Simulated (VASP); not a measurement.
Input of a VASP 6.6.1 run:

Contents of INCAR:

```
PREC     = Accurate       # precision mode
ENCUT    = 600            # plane-wave cutoff, eV
EDIFF    = 1E-6           # SCF threshold, eV
ISMEAR   = 0              # smearing method
SIGMA    = 0.1            # smearing width, eV
LREAL    = F              # projectors in reciprocal space
LASPH    = T              # aspherical terms in the spheres
NELM     = 100            # most SCF steps
ALGO     = Fast           # electronic algorithm
ISIF     = 3              # what is computed and relaxed
LWAVE    = F              # write WAVECAR
LCHARG   = F              # write CHGCAR
GGA      = PE             # functional
IVDW     = 12             # dispersion correction
IBRION   = 2              # ionic algorithm
NSW      = 100            # ionic steps
EDIFFG   = -0.01          # ionic threshold
```

The input KPOINTS:

```
Automatic mesh
0
Gamma
  12 12 12
```

Contents of POSCAR:

```
HfIr3
1.0
    3.9430580100      0.0000000000      0.0000000000
    0.0000000000      3.9430580100      0.0000000000
    0.0000000000      0.0000000000      3.9430580100
Hf Ir
1 3
Direct
    0.0000000000      0.0000000000      0.0000000000
    0.0000000000      0.5000000000      0.5000000000
    0.5000000000      0.5000000000      0.0000000000
    0.5000000000      0.0000000000      0.5000000000
```

Potentials or basis: VASP PAW PBE potentials, release 64 (Hf_pv, Ir).

Command:

```console
$ cat potpaw_PBE.64/Hf_pv/POTCAR potpaw_PBE.64/Ir/POTCAR > POTCAR
$ mpirun -np 1 vasp_std > vasp.out
```

Problem. What does it give for the relaxed cell?

Solution. a = 3.931 Å, b = 3.931 Å, c = 3.931 Å, α = 90.00°, β = 90.00°, γ = 90.00°.

Problem. What does it give for the space group after relaxing (to 0.05 Å)?

Solution. Pm-3m (No. 221).

Final structure:
```xyz
4
Lattice="3.9315 0.0000 0.0000 0.0000 3.9315 0.0000 0.0000 0.0000 3.9315" Properties=species:S:1:pos:R:3 pbc="T T T"
Hf    0.0000    0.0000    0.0000
Ir    0.0000    1.9658    1.9658
Ir    1.9658    1.9658    0.0000
Ir    1.9658    0.0000    1.9658
```

 The run has no spin-orbit coupling, so splittings on Hf, Ir are missing.

Run time: the PBE+D3(BJ) cell relaxation behind this (4 atoms in its input) took 3.6 min (wall time) on one MPI rank of AMD EPYC 9R14 (Zen 4). The host was shared, so the time is rough.
